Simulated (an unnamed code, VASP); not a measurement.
# Cross-check of MoSe2 between VASP and the unnamed code

One calculation is typed for both programs; each brings its own data sets. How far apart do they land? The cell is taken from a series of runs on this material, whose earlier steps may have relaxed, scaled, displaced or heated it; both programs get it as it stands.

Calculated with the unnamed code; plane waves, with VASP 6.6.1 beside it; LDA.

## Step 1: The structure

Symmetry: P6_3/mmc, No. 194, hexagonal system. Conventional cell: a = 3.251 Å, b = 3.251 Å, c = 13.076 Å, α = 90.00°, β = 90.00°, γ = 120.00°. Mo has 6 Se at 2.50 Å nearest. Nearest to Se lie 3 Mo at 2.50 Å. Farther neighbours and most contacts between anions are not listed.

As a file:

```cif
data_structure
_symmetry_space_group_name_H-M 'P 1'
_symmetry_Int_Tables_number 1
_cell_length_a 3.2510
_cell_length_b 3.2510
_cell_length_c 13.0762
_cell_angle_alpha 90.000
_cell_angle_beta 90.000
_cell_angle_gamma 120.000
_cell_volume 119.69
loop_
_atom_site_label
_atom_site_type_symbol
_atom_site_fract_x
_atom_site_fract_y
_atom_site_fract_z
_atom_site_occupancy
Mo1 Mo 0.33333 0.66667 0.25000 1
Mo2 Mo 0.66667 0.33333 0.75000 1
Se3 Se 0.33333 0.66667 0.62347 1
Se4 Se 0.66667 0.33333 0.12347 1
Se5 Se 0.33333 0.66667 0.87653 1
Se6 Se 0.66667 0.33333 0.37653 1
```

## Step 2: VASP: zone-centre phonons, LDA

Second derivatives magnify differences that forces hide, and they need a tight electronic threshold.

Lines of VASP's logs that name or quote its potential files are left out.

INCAR reads:

```
SYSTEM = MoSe2
PREC = Accurate
ENCUT = 500
EDIFF = 1E-08
NELM = 120
ISMEAR = 0
SIGMA = 0.01
LREAL = .FALSE.
ALGO = Normal
GGA = PW92
NBANDS = 32
LASPH = .TRUE.
LORBIT = 11
LWAVE = .FALSE.
LCHARG = .FALSE.
ISIF = 2
IBRION = 8
GGA_COMPAT = .FALSE.
EFERMI = MIDGAP
KPAR = 2
```

POSCAR reads:

```
MoSe2
1.0
    3.2509937389      0.0000000000      0.0000000000
   -1.6254968695      2.8154431655      0.0000000000
    0.0000000000      0.0000000000     13.0762272263
Mo Se
2 4
Direct
    0.3333333334      0.6666666668      0.2500000000
    0.6666666668      0.3333333334      0.7500000000
    0.3333333334      0.6666666668      0.6234681970
    0.6666666668      0.3333333334      0.1234681970
    0.3333333334      0.6666666668      0.8765318030
    0.6666666668      0.3333333334      0.3765318030
```

KPOINTS reads:

```
Automatic mesh
0
Gamma
6 6 1
0 0 0
```

PAW data sets: Mo_sv and Se (LDA family, release 64).

Run with:

```console
> mpirun -np 2 vasp_std
```

Numbers of over 12 decimals in the logs are rounded to 6 here.

The program printed:

```text
[banner, memory and clock lines left out]
running    2 mpi-ranks, on    1 nodes
 distrk:  each k-point on    1 cores,    2 groups
 distr:  one band on    1 cores,    1 groups

 POSCAR found type information on POSCAR MoSe
 POSCAR found :  2 types and       6 ions
|                                                                             |
|               ----> ADVICE to this user running VASP <----                  |
|                                                                             |
|     You enforced a specific xc type in the INCAR file but a different       |
|     [... a line on the potential file left out ...]
|     I HOPE YOU KNOW WHAT YOU ARE DOING!                                     |
|                                                                             |

 LDA part: xc-table for (Slater(with rela. corr.)+PW92), standard interpolation
 POSCAR, INCAR and KPOINTS ok, starting setup
 FFT: planning ... GRIDC
 FFT: planning ... GRID_SOFT
 FFT: planning ... GRID
 WAVECAR not read
 entering main loop
       N       E                     dE             d eps       ncg     rms          rms(c)
DAV:   1     0.448418285372E+03    0.44842E+03   -0.27975E+04   504   0.146E+03
DAV:   2    -0.210424347318E+02   -0.46946E+03   -0.45783E+03   544   0.385E+02
DAV:   3    -0.467052369535E+02   -0.25663E+02   -0.25088E+02   568   0.764E+01
DAV:   4    -0.472094200363E+02   -0.50418E+00   -0.50310E+00   528   0.108E+01
DAV:   5    -0.472191069873E+02   -0.96870E-02   -0.96784E-02   584   0.133E+00    0.275E+01
DAV:   6    -0.458678617420E+02    0.13512E+01   -0.12207E+01   504   0.204E+01    0.740E+00
DAV:   7    -0.455379100348E+02    0.32995E+00   -0.76474E+00   512   0.140E+01    0.724E+00
DAV:   8    -0.452075199398E+02    0.33039E+00   -0.12555E+00   568   0.627E+00    0.166E+00
DAV:   9    -0.452082453662E+02   -0.72543E-03   -0.96780E-02   552   0.147E+00    0.818E-01
DAV:  10    -0.452041939008E+02    0.40515E-02   -0.20859E-02   576   0.912E-01    0.991E-02
DAV:  11    -0.452042647911E+02   -0.70890E-04   -0.75632E-04   560   0.149E-01    0.440E-02
DAV:  12    -0.452042475691E+02    0.17222E-04   -0.81184E-05   560   0.498E-02    0.234E-02
DAV:  13    -0.452042459054E+02    0.16637E-05   -0.39441E-05   536   0.327E-02    0.117E-02
DAV:  14    -0.452042456820E+02    0.22341E-06   -0.25140E-06   552   0.920E-03    0.184E-03
DAV:  15    -0.452042457103E+02   -0.28273E-07   -0.52430E-07   568   0.352E-03    0.229E-03
DAV:  16    -0.452042456883E+02    0.21995E-07   -0.16294E-07   568   0.244E-03    0.334E-04
DAV:  17    -0.452042456890E+02   -0.72578E-09   -0.46845E-09   344   0.432E-04
   1 F= -.45204246E+02 E0= -.45204246E+02  d E =0.000000E+00
 Linear response reoptimize wavefunctions to high precision
DAV:   1    -0.452042456890E+02    0.19099E-10   -0.49371E-10   320   0.112E-04
 Linear response DOF=           4
 Linear response progress:
  Degree of freedom:   1/  4
       N       E                     dE             d eps       ncg     rms          rms(c)
RMM:   1    -0.851172588206E+00   -0.85117E+00    0.64238E-02  1408   0.218E+01
RMM:   2    -0.673535868981E+00    0.17764E+00   -0.28293E-01  1814   0.306E+00    0.157E-01
RMM:   3    -0.679040422839E+00   -0.55046E-02   -0.22555E-02  2262   0.729E-01    0.859E-02
RMM:   4    -0.678332695508E+00    0.70773E-03   -0.58348E-04  2682   0.134E-01    0.398E-02
RMM:   5    -0.678126142949E+00    0.20655E-03    0.82619E-06  2635   0.355E-02    0.593E-03
RMM:   6    -0.678180761002E+00   -0.54618E-04   -0.51506E-05  2566   0.122E-02    0.169E-03
RMM:   7    -0.678211765278E+00   -0.31004E-04   -0.23741E-05  2572   0.545E-03    0.766E-04
RMM:   8    -0.678218251140E+00   -0.64859E-05   -0.18062E-05  2712   0.237E-03    0.440E-04
RMM:   9    -0.678222186770E+00   -0.39356E-05   -0.75867E-06  2602   0.121E-03    0.776E-05
RMM:  10    -0.678223212763E+00   -0.10260E-05   -0.59692E-06  2870   0.652E-04    0.460E-05
RMM:  11    -0.678223952668E+00   -0.73990E-06   -0.34870E-06  2801   0.385E-04    0.196E-05
RMM:  12    -0.678224406453E+00   -0.45379E-06   -0.28364E-06  2695   0.247E-04    0.702E-06
RMM:  13    -0.678224331082E+00    0.75371E-07   -0.13917E-06  2797   0.151E-04    0.690E-06
RMM:  14    -0.678224444859E+00   -0.11378E-06   -0.12551E-06  2697   0.110E-04    0.389E-06
[...]
RMM:  21    -0.678224573476E+00   -0.87964E-08   -0.10507E-07  2842   0.477E-05    0.572E-07
RMM:  22    -0.678224591302E+00   -0.17826E-07   -0.18868E-07  2654   0.468E-05    0.841E-07
RMM:  23    -0.678224588713E+00    0.25893E-08   -0.10482E-07  2247   0.460E-05    0.569E-07
RMM:  24    -0.678224604379E+00   -0.15666E-07   -0.24964E-07  2448   0.459E-05    0.106E-06
RMM:  25    -0.678224607082E+00   -0.27036E-08   -0.18275E-07  2148   0.456E-05    0.101E-06
RMM:  26    -0.678224608054E+00   -0.97121E-09   -0.22891E-07  2028   0.454E-05    0.101E-06
RMM:  27    -0.678224595313E+00    0.12741E-07   -0.10180E-07  2015   0.454E-05    0.786E-07
RMM:  28    -0.678224614630E+00   -0.19318E-07   -0.30723E-07  2004   0.453E-05    0.884E-07
 first order change of Fermi-energy  -0.11303E-03
 force on displaced ion       1 direction 1 : -18.565   0.004  -0.000
 Linear response progress:
  Degree of freedom:   2/  4
       N       E                     dE             d eps       ncg     rms          rms(c)
RMM:   1    -0.101830700944E+01   -0.10183E+01    0.46858E-01   525   0.220E+01
RMM:   2    -0.842151229985E+00    0.17616E+00   -0.29153E-01   649   0.281E+00    0.156E-01
RMM:   3    -0.847280758604E+00   -0.51295E-02   -0.21928E-02   719   0.664E-01    0.817E-02
RMM:   4    -0.846529204272E+00    0.75155E-03   -0.56183E-04   817   0.120E-01    0.402E-02
RMM:   5    -0.846299285012E+00    0.22992E-03   -0.14396E-04   852   0.315E-02    0.169E-02
RMM:   6    -0.846208849699E+00    0.90435E-04   -0.74426E-06   795   0.112E-02    0.330E-03
RMM:   7    -0.846234430902E+00   -0.25581E-04   -0.19260E-06   806   0.436E-03    0.114E-03
RMM:   8    -0.846246552828E+00   -0.12122E-04   -0.18391E-06   858   0.202E-03    0.455E-04
RMM:   9    -0.846246278823E+00    0.27400E-06   -0.11439E-06   855   0.614E-04    0.155E-04
RMM:  10    -0.846246379443E+00   -0.10062E-06   -0.10071E-06   915   0.273E-04    0.423E-05
RMM:  11    -0.846246291988E+00    0.87455E-07   -0.17677E-07   916   0.148E-04    0.246E-05
RMM:  12    -0.846246206286E+00    0.85702E-07   -0.28977E-07   905   0.110E-04    0.754E-06
RMM:  13    -0.846246175480E+00    0.30806E-07   -0.11237E-07   956   0.908E-05    0.256E-06
RMM:  14    -0.846246180386E+00   -0.49064E-08   -0.11041E-07   945   0.825E-05    0.141E-06
RMM:  15    -0.846246183445E+00   -0.30586E-08   -0.50216E-08   903   0.786E-05    0.101E-06
 first order change of Fermi-energy   0.21664E-05
 force on displaced ion       1 direction 3 :   0.000   0.000 -28.408
 Linear response progress:
  Degree of freedom:   3/  4
       N       E                     dE             d eps       ncg     rms          rms(c)
RMM:   1    -0.767852363369E-01   -0.76785E-01   -0.15328E-02  2991   0.113E+00
RMM:   2    -0.700715228247E-01    0.67137E-02   -0.78411E-03  2033   0.328E-01    0.905E-02
RMM:   3    -0.702292664120E-01   -0.15774E-03   -0.84948E-04  2321   0.719E-02    0.538E-02
RMM:   4    -0.704073671508E-01   -0.17810E-03   -0.99076E-05  2242   0.414E-02    0.626E-03
RMM:   5    -0.703902939143E-01    0.17073E-04   -0.12006E-05  2355   0.932E-03    0.391E-03
RMM:   6    -0.703737477925E-01    0.16546E-04   -0.21714E-06  2258   0.462E-03    0.539E-04
RMM:   7    -0.703752606488E-01   -0.15129E-05   -0.71273E-07  2399   0.117E-03    0.307E-04
RMM:   8    -0.703758768933E-01   -0.61624E-06   -0.59650E-07  2311   0.334E-04    0.190E-04
RMM:   9    -0.703767333140E-01   -0.85642E-06   -0.47605E-07  2368   0.198E-04    0.483E-05
RMM:  10    -0.703768348448E-01   -0.10153E-06   -0.39795E-07  2585   0.631E-05    0.236E-05
RMM:  11    -0.703769201600E-01   -0.85315E-07   -0.58175E-07  2479   0.376E-05    0.561E-06
RMM:  12    -0.703769399488E-01   -0.19789E-07   -0.60105E-07  2610   0.251E-05    0.176E-06
RMM:  13    -0.703769410574E-01   -0.11087E-08   -0.65083E-07  2360   0.214E-05    0.726E-07
RMM:  14    -0.703769425362E-01   -0.14787E-08   -0.64663E-07  2066   0.205E-05    0.262E-07
RMM:  15    -0.703769427119E-01   -0.17572E-09   -0.64343E-07  1887   0.203E-05    0.128E-07
RMM:  16    -0.703769432470E-01   -0.53514E-09   -0.64759E-07  1873   0.203E-05    0.567E-08
 first order change of Fermi-energy   0.60314E-05
 force on displaced ion       3 direction 1 :  -8.851  -0.001  -0.001
 Linear response progress:
  Degree of freedom:   4/  4
       N       E                     dE             d eps       ncg     rms          rms(c)
RMM:   1    -0.135914234278E+00   -0.13591E+00   -0.16619E-02  1106   0.128E+00
RMM:   2    -0.123190664489E+00    0.12724E-01   -0.80635E-03   709   0.349E-01    0.261E-01
RMM:   3    -0.123157085538E+00    0.33579E-04   -0.13986E-03   731   0.119E-01    0.201E-01
RMM:   4    -0.123218151811E+00   -0.61066E-04   -0.60020E-04   692   0.759E-02    0.459E-02
RMM:   5    -0.123183763672E+00    0.34388E-04   -0.43573E-05   671   0.505E-02    0.119E-02
RMM:   6    -0.123190876861E+00   -0.71132E-05   -0.74407E-06   766   0.126E-02    0.570E-03
RMM:   7    -0.123190709490E+00    0.16737E-06   -0.72275E-06   742   0.683E-03    0.228E-03
RMM:   8    -0.123191560751E+00   -0.85126E-06   -0.95394E-07   726   0.321E-03    0.927E-04
RMM:   9    -0.123192119719E+00   -0.55897E-06    0.93584E-07   777   0.113E-03    0.391E-04
RMM:  10    -0.123192912263E+00   -0.79254E-06   -0.12211E-06   802   0.479E-04    0.218E-04
RMM:  11    -0.123193302606E+00   -0.39034E-06    0.21968E-07   741   0.310E-04    0.591E-05
RMM:  12    -0.123193464645E+00   -0.16204E-06   -0.25662E-07   807   0.104E-04    0.202E-05
RMM:  13    -0.123193463400E+00    0.12447E-08    0.79830E-08   890   0.477E-05    0.577E-06
 first order change of Fermi-energy   0.63118E+00
 force on displaced ion       3 direction 3 :   0.000  -0.000 -15.954
 Linear response finished
```

[end of part 1 of 2]

[Lines on the potential files, build, host, timing and source positions are cut from VASP's logs without a mark.]

[Logs are printed without paths, hosts, clocks, repeated set-up lines and the standing remarks that a program may print on its own settings, such as how far it seeks lower states.]

[Hosts, paths, dates, database ids (printed as entryN), source tags and the programs' standing remarks are cut or masked in the printed files.]

[VASP runs that did not converge can be left out without a line of their own.]
